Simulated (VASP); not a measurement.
# SrCa3 (I4/mmm) in VASP: a series of runs

Aim: see how the results for SrCa3 move with the level of theory and the settings. Levels: PBEsol, BLYP, LDA. Tasks: single point.

Program: VASP 6.6.1. These are calculated values, not measurements. Logs are shortened: lines on timing, memory, paths and dates and some standing lists are left out, and cuts for length are marked.

## (1) The cell of the first run

The structure is tetragonal, space group I4/mmm (No. 139). Conventional cell: a = 5.732 Å, b = 5.732 Å, c = 11.328 Å, α = 90.00°, β = 90.00°, γ = 90.00°. Within 5.3 Å of Sr (site symmetry 4/mmm) lie 12 Ca at 4.03 to 4.05 Å. Within 5.3 Å of Ca (site symmetry -4m2) lie 4 Sr at 4.03 Å and 8 Ca at 4.03 to 4.05 Å. Within 5.3 Å of Ca (site symmetry 4/mmm) lie 8 Ca at 4.03 Å and 4 Sr at 4.05 Å.

## (2) Single point, PBEsol

Contents of INCAR:

```
PREC = Accurate ; ENCUT = 520
EDIFF = 1E-6 ; ISMEAR = -1
SIGMA = 0.15 ; LREAL = F
LASPH = T ; NELM = 60
ALGO = Normal ; ISIF = 2
LWAVE = F ; LCHARG = F
GGA = PS ; NBANDS = 28
```

Contents of KPOINTS:

```
Automatic mesh
0
Gamma
  5 5 5
```

Contents of POSCAR:

```
SrCa3
1.0
   -2.8660275700      2.8660275700      5.6639568900
    2.8660275700     -2.8660275700      5.6639568900
    2.8660275700      2.8660275700     -5.6639568900
Sr Ca
1 3
Direct
    0.0000000000      0.0000000000      0.0000000000
    0.7500000000      0.2500000000      0.5000000000
    0.2500000000      0.7500000000      0.5000000000
    0.5000000000      0.5000000000      0.0000000000
```

Potentials or basis: VASP PAW PBE potentials, release 64 (Sr_sv, Ca_sv).

On the command line:

```
cat potpaw_PBE.64/Sr_sv/POTCAR potpaw_PBE.64/Ca_sv/POTCAR > POTCAR
mpirun -np 1 vasp_std > vasp.out
```

OUTCAR:

```text
PREC = Accurate
   ENCUT = 520
   EDIFF = 1E-6
   ISMEAR = -1
   LREAL = F
   LASPH = T
   NELM = 60
   ISIF = 2
   GGA = PS

 ion  position               nearest neighbor table
   1  0.000  0.000  0.000-   2 4.03   3 4.03   2 4.03   3 4.03   2 4.03   3 4.03   2 4.03   3 4.03
                             4 4.05   4 4.05   4 4.05   4 4.05
   2  0.750  0.250  0.500-   1 4.03   1 4.03   1 4.03   1 4.03
   3  0.250  0.750  0.500-   1 4.03   1 4.03   1 4.03   1 4.03
   4  0.500  0.500  0.000-   1 4.05   1 4.05   1 4.05   1 4.05

  LATTYP: Found a body centered tetragonal cell.
 ALAT       =     5.7320551400
 C/A-ratio  =     1.9762394993

  Lattice vectors:

 A1 = (  -2.8660275700,   2.8660275700,   5.6639568900)
 A2 = (   2.8660275700,  -2.8660275700,   5.6639568900)
 A3 = (   2.8660275700,   2.8660275700,  -5.6639568900)

Analysis of symmetry for initial positions (statically):
=====================================================================
 Subroutine PRICEL returns:
 Original cell was already a primitive cell.

 Routine SETGRP: Setting up the symmetry group for a
 body centered tetragonal supercell.

 Subroutine GETGRP returns: Found 16 space group operations
 (whereof 16 operations were pure point group operations)
 out of a pool of 16 trial point group operations.

The static configuration has the point symmetry D_4h.

Analysis of symmetry for dynamics (positions and initial velocities):
=====================================================================
 Subroutine PRICEL returns:
 Original cell was already a primitive cell.

 Routine SETGRP: Setting up the symmetry group for a
 body centered tetragonal supercell.

 Subroutine GETGRP returns: Found 16 space group operations
 (whereof 16 operations were pure point group operations)
 out of a pool of 16 trial point group operations.

The dynamic configuration has the point symmetry D_4h.

 Subroutine INISYM returns: Found 16 space group operations
 (whereof 16 operations are pure point group operations),
 and found     1 'primitive' translations

----------------------------------------------------------------------------------------

                                     Primitive cell

  volume of cell :     186.0976

  direct lattice vectors                    reciprocal lattice vectors
    -2.866027570  2.866027570  5.663956890     0.000000000  0.174457498  0.088277508
     2.866027570 -2.866027570  5.663956890     0.174457498  0.000000000  0.088277508
     2.866027570  2.866027570 -5.663956890     0.174457498  0.174457498  0.000000000

  length of vectors
     6.964814119  6.964814119  6.964814119     0.195520682  0.195520682  0.246720160

  position of ions in fractional coordinates (direct lattice)
     0.000000000  0.000000000  0.000000000
     0.750000000  0.250000000  0.500000000
     0.250000000  0.750000000  0.500000000
     0.500000000  0.500000000  0.000000000

  ion indices of the primitive-cell ions
   primitive index   ion index
                 1           1
                 2           2
                 3           3
                 4           4

----------------------------------------------------------------------------------------

 KPOINTS: Automatic mesh

Automatic generation of k-mesh.
 Grid dimensions read from file:
 generate k-points for:    5    5    5

 Generating k-lattice:

  Cartesian coordinates                     Fractional coordinates (reciprocal lattice)
     0.000000000  0.034891500  0.017655502     0.200000000 -0.000000000  0.000000000
     0.034891500  0.000000000  0.017655502    -0.000000000  0.200000000  0.000000000
     0.034891500  0.034891500  0.000000000     0.000000000  0.000000000  0.200000000

  Length of vectors
     0.039104136  0.039104136  0.049344032

  Shift w.r.t. Gamma in fractional coordinates (k-lattice)
     0.000000000  0.000000000  0.000000000

 Subroutine IBZKPT returns following result:
 ===========================================

 Found     18 irreducible k-points:

 Following reciprocal coordinates:
            Coordinates               Weight
  0.000000  0.000000  0.000000      1.000000
  0.200000  0.000000  0.000000      8.000000
  0.400000  0.000000 -0.000000      8.000000
  0.200000  0.200000  0.000000      8.000000
  0.400000  0.200000  0.000000     16.000000
 -0.400000  0.200000  0.000000     16.000000
[... 10 lines left out ...]
 -0.400000  0.400000  0.400000      4.000000
 -0.400000 -0.400000  0.400000      2.000000
   k-points           NKPTS =     18   k-points in BZ     NKDIM =     18   number of bands    NBANDS=     28
   number of dos      NEDOS =    301   number of ions     NIONS =      4
   total plane-waves  NPLWV = 157464
   dimension x,y,z NGX =    54 NGY =   54 NGZ =   54
   dimension x,y,z NGXF=   108 NGYF=  108 NGZF=  108
   ions per type =               1   3
   NGX,Y,Z   is equivalent  to a cutoff of  12.89, 12.89, 12.89 a.u.
   NGXF,Y,Z  is equivalent  to a cutoff of  25.78, 25.78, 25.78 a.u.
 SYSTEM =  unknown system
   PREC   = accura    normal or accurate (medium, high low for compatibility)
   ISTART =      0    job   : 0-new  1-cont  2-samecut
   ICHARG =      2    charge: 1-file 2-atom 10-const
   ISPIN  =      1    spin polarized calculation?
   LNONCOLLINEAR =      F non collinear calculations
   LSORBIT =      F    spin-orbit coupling
   LASPH  =      T    aspherical Exc in radial PAW
   ENCUT  =  520.0 eV  38.22 Ry    6.18 a.u.  12.95 12.95 12.95*2*pi/ulx,y,z
   NELM   =     60;   NELMIN=  2; NELMDL= -5     # of ELM steps
   EDIFF  = 0.1E-05   stopping-criterion for ELM
   LREAL  =      F    real-space projection
   EDIFFG = 0.1E-04   stopping-criterion for IOM
   NSW    =      0    number of steps for IOM
   IBRION =     -1    ionic relax: 0-MD 1-quasi-New 2-CG
   NFREE  =      0    steps in history (QN), initial steepest desc. (CG)
   ISIF   =      2    stress and relaxation
   ISYM   =      2    0-nonsym 1-usesym 2-fastsym
   POTIM  = 0.5000    time-step for ionic-motion
   TEBEG  =    0.0;   TEEND  =   0.0 temperature during run
   PSTRESS=    0.0 pullay stress
   NELECT =      40.0000    total number of electrons
   NUPDOWN=      -1.0000    fix difference up-down
   EMIN   =  10.00;   EMAX   =-10.00  energy-range for DOS
   EFERMI =   0.00;   METHOD = LEGACY
   ISMEAR =    -1;   SIGMA  =   0.15  broadening in eV -4-tet -1-fermi 0-gaus
   EFERMI_NEDOS =   21; number of points for ismear=-14 and -15
   IALGO  =     38    algorithm
   IMIX   =      4    mixing-type and parameters
     AMIX     =   0.40;   BMIX     =  1.00
     AMIX_MAG =   1.60;   BMIX_MAG =  1.00
  volume/ion in A,a.u.               =      46.52       313.96
  Fermi-wavevector in a.u.,A,eV,Ry     =   0.980651  1.853162 13.084410  0.961677
  Thomas-Fermi vector in A             =   2.111598
   LORBIT       =      0    0 simple, 1 ext, 2 COOP (PROOUT), +10 PAW based schemes
   GGA     = PS    functional components
   LHFCALC =     F    Hartree Fock is set to
   AEXX    =    0.0000 exact exchange contribution
   IVDW    =     0    specifies the selected vdW correction
   LEPSILON=     F    determine dielectric tensor
   LRPA    =     F    only Hartree local field effects (RPA)
 non-spin polarized calculation
  energy-cutoff  :      520.00
  volume of cell :      186.10
 maximum number of plane-waves:      5041
 NGX is ok and might be reduce to    54
   NGX = 25   NGY = 25   NGZ = 25

 number of electron      40.0000001 magnetization

 Free energy of the ion-electron system (eV)
  ---------------------------------------------------
  ext. energy  EPLUGINS =         0.00000000
  ---------------------------------------------------
  free energy    TOTEN  =        -8.34346722 eV

  energy without entropy =       -7.97363084  energy(sigma->0) =       -8.15854903

 E-fermi :   1.6516     XC(G=0):  -7.6223

 val. band max:        1.6504902408   @ k =  -0.2000   0.2000   0.0000
 cond. band min:       1.6758772271   @ k =  -0.2000  -0.2000   0.2000
 fundamental gap:      0.0253869863
 Fermi energy:         1.6516495341

 k-point     1 :       0.0000    0.0000    0.0000
  band No.  band energies     occupation
      1     -40.3512      2.00000
      2     -40.3449      2.00000
      3     -40.3243      2.00000
      4     -34.5636      2.00000
      5     -21.4317      2.00000
      6     -21.4253      2.00000
[... 20 lines left out ...]
     27       3.9102      0.00000
     28       3.9355      0.00000

 k-point     2 :       0.2000    0.0000    0.0000
  band No.  band energies     occupation
      1     -40.3505      2.00000
      2     -40.3455      2.00000
      3     -40.3245      2.00000
      4     -34.5636      2.00000
      5     -21.4305      2.00000
      6     -21.4223      2.00000
[... 20 lines left out ...]
     27       3.6437      0.00000
     28       4.0149      0.00000

 k-point     3 :       0.4000    0.0000   -0.0000
  band No.  band energies     occupation
      1     -40.3488      2.00000
      2     -40.3469      2.00000
      3     -40.3248      2.00000
      4     -34.5636      2.00000
      5     -21.4258      2.00000
      6     -21.4175      2.00000
[... 20 lines left out ...]
     27       3.1767      0.00008
     28       3.8642      0.00000

 k-point     4 :       0.2000    0.2000    0.0000
  band No.  band energies     occupation
      1     -40.3498      2.00000
      2     -40.3459      2.00000
      3     -40.3247      2.00000
      4     -34.5636      2.00000
      5     -21.4331      2.00000
      6     -21.4243      2.00000
[... 392 lines left out ...]
     27       3.7302      0.00000
     28       3.9998      0.00000

 k-point    17 :      -0.4000    0.4000    0.4000
  band No.  band energies     occupation
      1     -40.3499      2.00000
      2     -40.3455      2.00000
      3     -40.3250      2.00000
      4     -34.5636      2.00000
      5     -21.4306      2.00000
      6     -21.4303      2.00000
[... 20 lines left out ...]
     27       3.6156      0.00000
     28       3.7118      0.00000

 k-point    18 :      -0.4000   -0.4000    0.4000
  band No.  band energies     occupation
      1     -40.3505      2.00000
      2     -40.3450      2.00000
      3     -40.3249      2.00000
      4     -34.5636      2.00000
      5     -21.4340      2.00000
      6     -21.4340      2.00000
[... 20 lines left out ...]
     27       3.4914      0.00001
     28       4.2355      0.00000

------------------------ aborting loop because EDIFF is reached ----------------------------------------

  FORCE on cell =-STRESS in cart. coord.  units (eV):
  Direction    XX          YY          ZZ          XY          YZ          ZX
  --------------------------------------------------------------------------------------
  -------------------------------------------------------------------------------------
  Total       -1.1249654     -1.1249654     -1.1777128      0.0000000      0.0000000      0.0000000
  in kB       -9.6852110     -9.6852110    -10.1393318      0.0000000      0.0000000      0.0000000
  external PRESSURE =      -9.8365846 kB  Pullay stress =       0.0000000 kB

 VOLUME and BASIS-vectors are now :
 -----------------------------------------------------------------------------
  energy-cutoff  :      520.00
  volume of cell :      186.10
      direct lattice vectors                 reciprocal lattice vectors
    -2.866027570  2.866027570  5.663956890     0.000000000  0.174457498  0.088277508
     2.866027570 -2.866027570  5.663956890     0.174457498  0.000000000  0.088277508
     2.866027570  2.866027570 -5.663956890     0.174457498  0.174457498  0.000000000

 POSITION                                       TOTAL-FORCE (eV/Angst)
 -----------------------------------------------------------------------------------
      0.00000      0.00000      0.00000         0.000000     -0.000000      0.000000
      0.00000      2.86603      2.83198        -0.000000      0.000000      0.000000
      2.86603      0.00000      2.83198        -0.000000      0.000000     -0.000000
      0.00000      0.00000      5.66396         0.000000     -0.000000     -0.000000
 -----------------------------------------------------------------------------------
    total drift:                                0.000000      0.000000      0.000000

  FREE ENERGIE OF THE ION-ELECTRON SYSTEM (eV)
  ---------------------------------------------------
  free  energy   TOTEN  =        -8.3434672218 eV

  energy  without entropy=       -7.9736308411  energy(sigma->0) =       -8.15854903
```

Wall time 4.2 min (1 thread of Intel Xeon 8481C, shared host); peak memory 0.42 GiB.

What came out:

```
Free energy            : -8.3435 eV
Pressure               : -1.0 GPa
Band gap on the k mesh : zero (bands 20 and 21 overlap by 0.43 eV)
```

Caveat: the PAW data sets were made with another functional, which shifts forces and pressure a little.

(Continued in part 2 of 2.)

The gap in the log of VASP goes by the Fermi energy; the results here count the filled bands.